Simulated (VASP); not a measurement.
Here is a VASP 6.6.1 calculation.

INCAR

```
ALGO = Normal ; DIPOL = 0.5 0.5 0.500
EDIFF = 1E-7 ; ENCUT = 520
GGA = PE ; IDIPOL = 3
ISIF = 2 ; ISMEAR = -1
LASPH = True ; LCHARG = False
LDIPOL = True ; LREAL = False
LWAVE = False ; NBANDS = 48
NELM = 80 ; PREC = Accurate
SIGMA = 0.05
```

KPOINTS

```
k-points
0
Gamma
  7 7 1
```

Contents of POSCAR:

```
SnSb
1.0
    4.3345645687      0.0000000000      0.0000000000
   -2.1672822843      3.7538430308      0.0000000000
    0.0000000000      0.0000000000     27.3870500255
Sb Sn
4 4
Direct
    0.3333333333      0.6666666667      0.2738520576
    0.0000000000      0.0000000000      0.4030794532
    0.6666666667      0.3333333333      0.5323068489
    0.3333333333      0.6666666667      0.6615342446
    0.6666666667      0.3333333333      0.3384657554
    0.3333333333      0.6666666667      0.4676931511
    0.0000000000      0.0000000000      0.5969205468
    0.6666666667      0.3333333333      0.7261479424
```

Potentials or basis: VASP PAW PBE potentials, release 64 (Sb, Sn_d).

Command:

```bash
$ cat potpaw_PBE.64/Sb/POTCAR potpaw_PBE.64/Sn_d/POTCAR > POTCAR
$ mpirun -np 1 vasp_std > vasp.out
```

(1) Predict the band gap on the k mesh.

(2) Predict the largest force.

## Answers

(1) none (metal or under the smearing width).

(2) 0.857 eV/Å.

Cost: the PBE single point behind this (8 atoms in its input) needed 3.5 min on one MPI rank of Intel Xeon 6975P-C (Granite Rapids). The host was shared with other jobs.
